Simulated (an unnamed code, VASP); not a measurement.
**Al2ZnTe4 (I-4) in two plane-wave programs**

Aim: how closely do two programs agree when they are given the same cell, functional and k mesh? The cell is taken from a series of runs on this material, whose earlier steps may have relaxed, scaled, displaced or heated it; both programs get it as it stands.

Program: the unnamed code. Level of theory: plane waves, with VASP 6.6.1 beside it; r2SCAN. Results are calculated unless marked as measured.

**1. The starting structure**

It takes space group I-4 (No. 82, tetragonal). Conventional cell: a = 6.033 Å, b = 6.033 Å, c = 11.905 Å, α = 90.00°, β = 90.00°, γ = 90.00°. Nearest to Al lie 4 Te at 2.64 Å. Nearest to Al lie 4 Te at 2.63 Å. Nearest to Zn lie 4 Te at 2.67 Å. Nearest to Te lie 2 Al at 2.63 to 2.64 Å and 1 Zn at 2.67 Å. Farther neighbours and most contacts between anions are not listed.

**2. The unnamed code: relaxation of cell and atoms, r2SCAN**

The unnamed code runs on its default PAW (the set named soft_2) files.

The relaxed volume is the usual yardstick between codes: in a stiff, nearly cubic crystal its relative difference is about their pressure difference at one cell divided by the bulk modulus.

input.yaml reads:

```yaml
crystal:
  lattice:
    - [-3.0163308, 3.0163308, 5.9526565]
    - [3.0163308, -3.0163308, 5.9526565]
    - [3.0163308, 3.0163308, -5.9526565]
  atoms:
    - { symbol: Al, position: [0.25, 0.75, 0.5] }
    - { symbol: Al, position: [0.5, 0.5, 0.0] }
    - { symbol: Zn, position: [0.0, 0.0, 0.0] }
    - { symbol: Te, position: [0.62731476, 0.13188442, 0.02299641] }
    - { symbol: Te, position: [0.39568165, 0.37268524, 0.50456966] }
    - { symbol: Te, position: [0.86811558, 0.89111199, 0.49543034] }
    - { symbol: Te, position: [0.10888801, 0.60431835, 0.97700359] }
basis:
  ecutwfc: 500
  xc_grid: 2
hamiltonian:
  xc: r2scan
kpoints:
  mp_grid: { grid: [6, 6, 6] }
scf:
  occupations: { method: fermi_dirac, width: 0.01 }
  max_iter: 150
output:
  forces: true
  stress: true
relax:
  f_tol: 0.01
  max_steps: 60
  cell: {}
checkpoint:
  write: "../r2scan.run"
  compress: false
  write_wavefunctions: false
  write_every: 100000
```

Command:

```bash
$ dft run input.yaml --threads 1 --pin off --max-ram 2355MiB --backend cpu --events-out ev --progress --plain --runs-dir out
```

Numbers of over 12 decimals in the logs are rounded to 6 here.

The log of the run:

```text
Engine: dft, aarch64-unknown-linux-gnu
Pseudopotentials: kind: paw
Pseudopotential: Al, paw, valence charge 3, recommended cutoff 500 eV (meta_gga), Al.paw
Pseudopotential: Zn, paw, valence charge 12, recommended cutoff 500 eV (meta_gga), Zn.paw
Pseudopotential: Te, paw, valence charge 16, recommended cutoff 500 eV (meta_gga), Te.paw
Functional definition: r2SCAN
  parameter k0 = 0.174
  parameter k1 = 0.065
  parameter a1 = 4.9479
  exchange = r2scan_x(k0 = k0, k1 = k1, a1 = a1)
  correlation = r2scan_c
Crystal: 7 atoms, lattice volume = 216.635 Å³
Basis set: ecut = 500 eV, 5501 PW (Γ), exchange–correlation on 108×108×108 points (8 copies of the dense FFT grid, shifted against one another)
Bands: 50, of which v1, the nominal top of the filled ones, is band 41 counted from 1 (40 counted from 0)
Symmetry: 4 space group operations
Space group: I-4 (ITA 82), of the structure as read, at distance tolerance 6.0e-5 Å
k-points: 36 of 216 (time reversal used)
Non-local potential: Al, projectors of the file, l = 0: 2, l = 1: 2, l = 2: 1
Non-local potential: Zn, projectors of the file, l = 0: 2, l = 1: 2, l = 2: 3, l = 3: 1
Non-local potential: Te, projectors of the file, l = 0: 2, l = 1: 2, l = 2: 2, l = 3: 2
PAW form: soft (Blöchl's): semilocal exchange-correlation on the pseudo side does not see the compensation charge
PAW frozen core: Al, regenerated for the run's functional (the file was generated under x = pbe(κ = 0.804, μ = 0.219515), c = pbe(β = 0.066725))
PAW frozen core: Zn, regenerated for the run's functional (the file was generated under x = pbe(κ = 0.804, μ = 0.219515), c = pbe(β = 0.066725))
PAW frozen core: Te, regenerated for the run's functional (the file was generated under x = pbe(κ = 0.804, μ = 0.219515), c = pbe(β = 0.066725))
PAW one-centre angular grid: Al, 302 points (default); XC on 160 Gauss nodes
PAW one-centre angular grid: Zn, 590 points (default); XC on 261 of its mesh's 2673 points in the sphere
PAW one-centre angular grid: Te, 590 points (default); XC on 160 Gauss nodes
Initial density: superposition of atomic densities (neutral atoms: chi_scale 0, normalization atom), corrected by the library's trained network
Initial wavefunctions: pseudopotential atomic-orbital guess
Functional: x = r2scan, c = r2scan; τ floored in thin density (d = 2e-4 eV/Å³)
SCF iter   1: F=—  HF=-32389.806260 eV  |F-HF|=—  |Δ(HF+E_count)|=         —  Δρ=6.89e-3  dr2=7.73e-2  dr2_τ=1.46e-2  ethr=1.77e-3  ⟨swp⟩=8.2  Hψ=7841  notcnv=0
preconditioner: auto → Resta (q_TF=auto, 2.320 Å⁻¹)  ε∞=3.9  [insulator: Δε(μ)=2.120 eV  Ē_g=9.533 eV  σ=0.010 eV  W_gap=1.00  n_scr=36 (ndim 8)  ℏωp=16.3 eV  f_vac=0.031  D(μ)=0.00/eV (n_scr^D=0)  ε∞_Penn≈3.9]
SCF iter   2: F=—  HF=-32389.841054 eV  |F-HF|=—  |Δ(HF+E_count)|=   3.48e-2  Δρ=1.78e-3  dr2=1.25e-2  dr2_τ=2.38e-4  ethr=9.43e-5  ⟨swp⟩=3.0  Hψ=3135  notcnv=0  defer=124
SCF iter   3: F=—  HF=-32389.837894 eV  |F-HF|=—  |Δ(HF+E_count)|=   3.16e-3  Δρ=1.74e-3  dr2=5.78e-3  dr2_τ=4.65e-5  ethr=1.53e-5  ⟨swp⟩=2.5  Hψ=2536  notcnv=0  defer=88
automatic band count: iteration 3 solves 49 bands in place of 50: the levels show a gap, and the empty bands left out lie too high to hold charge; the band table lists the bands solved (type scf.n_extra_bands for more)
SCF iter   4: F=—  HF=-32389.837081 eV  |F-HF|=—  |Δ(HF+E_count)|=   8.13e-4  Δρ=3.01e-4  dr2=1.75e-4  dr2_τ=5.14e-6  ethr=7.05e-6  ⟨swp⟩=3.0  Hψ=2704  notcnv=0  defer=88
SCF iter   5: F=—  HF=-32389.837127 eV  |F-HF|=—  |Δ(HF+E_count)|=   4.63e-5  Δρ=1.12e-4  dr2=2.91e-5  dr2_τ=5.87e-7  ethr=2.14e-7  ⟨swp⟩=3.1  Hψ=3637  notcnv=0  defer=83
SCF iter   6: F=—  HF=-32389.837121 eV  |F-HF|=—  |Δ(HF+E_count)|=   5.51e-6  Δρ=4.20e-5  dr2=4.83e-6  dr2_τ=4.27e-8  ethr=3.55e-8  ⟨swp⟩=2.1  Hψ=3141  notcnv=0  defer=53
automatic band count: iteration 6 solves 48 bands in place of 49: the levels show a gap, and the empty bands left out lie too high to hold charge; the band table lists the bands solved (type scf.n_extra_bands for more)
SCF iter   7: F=—  HF=-32389.837122 eV  |F-HF|=—  |Δ(HF+E_count)|=   9.97e-7  Δρ=7.07e-6  dr2=1.23e-7  dr2_τ=1.50e-9  ethr=5.89e-9  ⟨swp⟩=3.0  Hψ=3146  notcnv=0  defer=53
SCF iter   8: F=-32389.837122 eV  HF=-32389.837122 eV  |F-HF|=5.00e-9  |Δ(HF+E_count)|=   1.24e-7  Δρ=2.69e-6  dr2=2.07e-8  dr2_τ=1.38e-10  ethr=1.22e-10  ⟨swp⟩=5.0  Hψ=6155  notcnv=0
SCF 1 converged in 8 iterations: F = -32389.837122 eV  dr2 = 2.07e-8
  greatest PAW one-centre occupation: 0.997 electrons in one spin orbital (limit 2), on the Te atom at site 6 (counted from 0), in its partial waves of l = 2
relax step   1: F+E_penalty+E_count = -32389.83712250 eV  Δ(F+E_penalty+E_count) = +0.000e0 eV  max|allowed force component| = 2.478e-2 eV/Å  Δτ_max = 0.0000 Å  P = +0.091 GPa  Ω = 216.635 Å³  (8 SCF iters, dr2 threshold 1.00e-7 eV, accepted)
[...]
relax step   2: F+E_penalty+E_count = -32389.83653762 eV  Δ(F+E_penalty+E_count) = +5.849e-4 eV  max|allowed force component| = 3.367e-2 eV/Å  Δτ_max = 0.0164 Å  P = -0.070 GPa  Ω = 218.294 Å³  energy of the carried Pulay correction = -1.574e-4 eV  (7 SCF iters, dr2 threshold 3.84e-8 eV, rejected (line search))
[...]
relax step   3: F+E_penalty+E_count = -32389.83751685 eV  Δ(F+E_penalty+E_count) = -3.944e-4 eV  max|allowed force component| = 8.570e-4 eV/Å  Δτ_max = 0.0062 Å  P = -0.001 GPa  Ω = 217.382 Å³  energy of the carried Pulay correction = -7.099e-5 eV  (9 SCF iters, accepted)
[...]
relax step   4: F+E_penalty+E_count = -32389.83759252 eV  Δ(F+E_penalty+E_count) = -7.567e-5 eV  max|allowed force component| = 8.573e-4 eV/Å  Δτ_max = 0.0000 Å  P = -0.001 GPa  Ω = 217.382 Å³  stress off target by 1.47e-2 GPa  SCF on the basis re-selected at this cell (its energy is not comparable with the rows above)  (5 SCF iters)
basis re-selected at this cell: Δ(F+E_penalty+E_count) = -7.567e-5 eV, ΔP = +0.000 GPa vs the last step (what re-selecting the basis moved, of the pressure what is left beyond the Pulay correction that the steps carried, after the strain that the cell walked since its last selection, with what the two solves' SCF thresholds leave and, on support functions, any second-order correction that the steps lacked; it is no m [...]
SCF converged after 5 iterations
Free energy (F): -32389.837593 eV
Harris-Foulkes:  -32389.837593 eV  (|F-HF|=4.73e-11)
Internal energy: -32389.837593 eV  (E = F + TS)
E sigma→0 (E₀):  -32389.837593 eV
Fermi energy:    6.868425 eV
--- Per-component energies (eV) ---
  E_band       = -1207.346533
  E_kinetic    = 895.829138
  E_local      = -8141.593389  (includes V_loc(G=0)·N_el)
  E_nonlocal   = -603.299835
  E_hartree    = 4577.610685
  E_xc         = -656.520116
  E_vxc        = -559.842914  (∫ρ·V_xc dr)
  E_paw        = -21543.673481  (= ΣΔE_a)
  E_vpaw       = -1986.098438  (= ΣTr[D̂ρ^β])
  E_aug_tail   = -0.000212  (compensation charges beyond the density's cutoff)
  E_vtau       = 32.438159  (kinetic-family band-sum trace: ∫τ·v_τ [+ j·A + Jᵃ·Aᵃ] dr)
  E_ewald      = -6919.026970
  E_core_change = 0.836587  (= ΣΔE_core)
  E_smearing   = -0.000000  (= −TS)
  E_closure    = -0.000000  (closes the sum)
  Σ components = -32389.837593   (vs F -32389.837593, Δ=0.00e0)
--- Forces (eV/Å), atoms counted from 1 ---
  atom   1  Al    -0.00000000    -0.00000000     0.00000000
  atom   2  Al     0.00000000     0.00000000     0.00000000
  atom   3  Zn     0.00000000    -0.00000000     0.00000000
  atom   4  Te     0.00028859     0.00085729     0.00042896
  atom   5  Te    -0.00085729     0.00028859    -0.00042896
  atom   6  Te     0.00085729    -0.00028859    -0.00042896
  atom   7  Te    -0.00028859    -0.00085729     0.00042896
  max |Σ_I F_I| component: 1.05e-17 eV/Å
--- Stress (GPa, compression-positive) ---
        0.005908       0.000000      -0.000000
       -0.000000       0.005908      -0.000000
       -0.000000      -0.000000      -0.014662
  P = ⅓ Tr σ = -0.0009 GPa (-0.009 kbar)
--- Relaxed structure (3 steps of the walk, 2 accepted, 1 SCFs on fresh bases) ---
  F+E_penalty+E_count = -32389.83759252 eV   max|allowed force component| = 8.573e-4 eV/Å   (the final SCF, on the basis selected at the relaxed cell)
  cell:  # Å, volume = 217.3816 Å³
    - [-3.020941, 3.020941, 5.954954]
    - [3.020941, -3.020941, 5.954954]
    - [3.020941, 3.020941, -5.954954]
  atoms:
    - { symbol: Al, position: [0.250000, 0.75, 0.5] }
    - { symbol: Al, position: [0.5, 0.5, 0] }
    - { symbol: Zn, position: [0, 0, 0] }
    - { symbol: Te, position: [0.627005, 0.131112, 0.021656] }
    - { symbol: Te, position: [0.394651, 0.372995, 0.504107] }
    - { symbol: Te, position: [0.868888, 0.890544, 0.495893] }
    - { symbol: Te, position: [0.109456, 0.605349, 0.978344] }
```

The job ended after 4.8 min (1 thread of Arm Neoverse V1, shared host).

(Part 1 of 2 ends here.)

[Lines on the potential files, build, host, timing and source positions are cut from VASP's logs without a mark.]

[Logs are printed without paths, hosts, clocks, repeated set-up lines and the standing remarks that a program may print on its own settings, such as how far it seeks lower states.]

[Hosts, paths, dates, database ids (printed as entryN), source tags and the programs' standing remarks are cut or masked in the printed files.]

[VASP runs that did not converge can be left out without a line of their own.]
